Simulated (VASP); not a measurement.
Input of a VASP 6.6.1 run:

The input INCAR:

```
  PREC = Accurate
  ENCUT = 520
  EDIFF = 1E-6
  ISMEAR = 0
  SIGMA = 0.1
  LREAL = False
  LASPH = True
  NELM = 80
  ALGO = Fast
  ISIF = 2
  LWAVE = False
  LCHARG = False
  LDIPOL = True
  IDIPOL = 3
  DIPOL = 0.5 0.5 0.319
  GGA = PE
  IVDW = 12
  NBANDS = 38
```

KPOINTS

```
Automatic mesh
0
Gamma
  6 6 1
```

File POSCAR:

```
Hf5F
1.0
    4.9564149695      0.0000000000      0.0000000000
   -2.4782074847      4.2923812753      0.0000000000
    0.0000000000      0.0000000000     21.1328374905
Hf F
5 1
Direct
    0.6666666667      0.3333333333      0.1892788889
    0.3333333333      0.6666666667      0.2371533861
    0.0000000000      0.0000000000      0.2763383828
    0.6666666667      0.3333333333      0.3164267612
    0.3333333333      0.6666666667      0.3706476943
    0.3333333333      0.6666666667      0.5268027777
```

Potentials or basis: VASP PAW PBE potentials, release 64 (Hf_pv, F).

Command:

```bash
$ cat potpaw_PBE.64/Hf_pv/POTCAR potpaw_PBE.64/F/POTCAR > POTCAR
$ mpirun -np 1 vasp_std > vasp.out
```

Estimate the dispersion energy per atom.

-0.200 eV.

Estimate the band gap on the k mesh.

none (metal or under the smearing width).

What does it give for the largest force?

2.039 eV/Å.

Forces on the atoms (eV/Å):
```
Hf   0.000  0.000 -1.050
Hf   0.000  0.000  0.955
Hf   0.000  0.000  0.034
Hf   0.000  0.000 -0.166
Hf   0.000  0.000  2.039
F    0.000  0.000 -1.811
```

Caveat: an odd number of electrons without spin polarisation forces a metal; a magnetic or distorted state may lie lower. The run has no spin-orbit coupling, so splittings on Hf are missing.

Timing: the PBE+D3(BJ) single point behind this (6 atoms in its input) took 18 min (wall time) on one MPI rank of Intel Xeon Platinum 8488C (Sapphire Rapids). The host was shared with other jobs, which can slow a run.
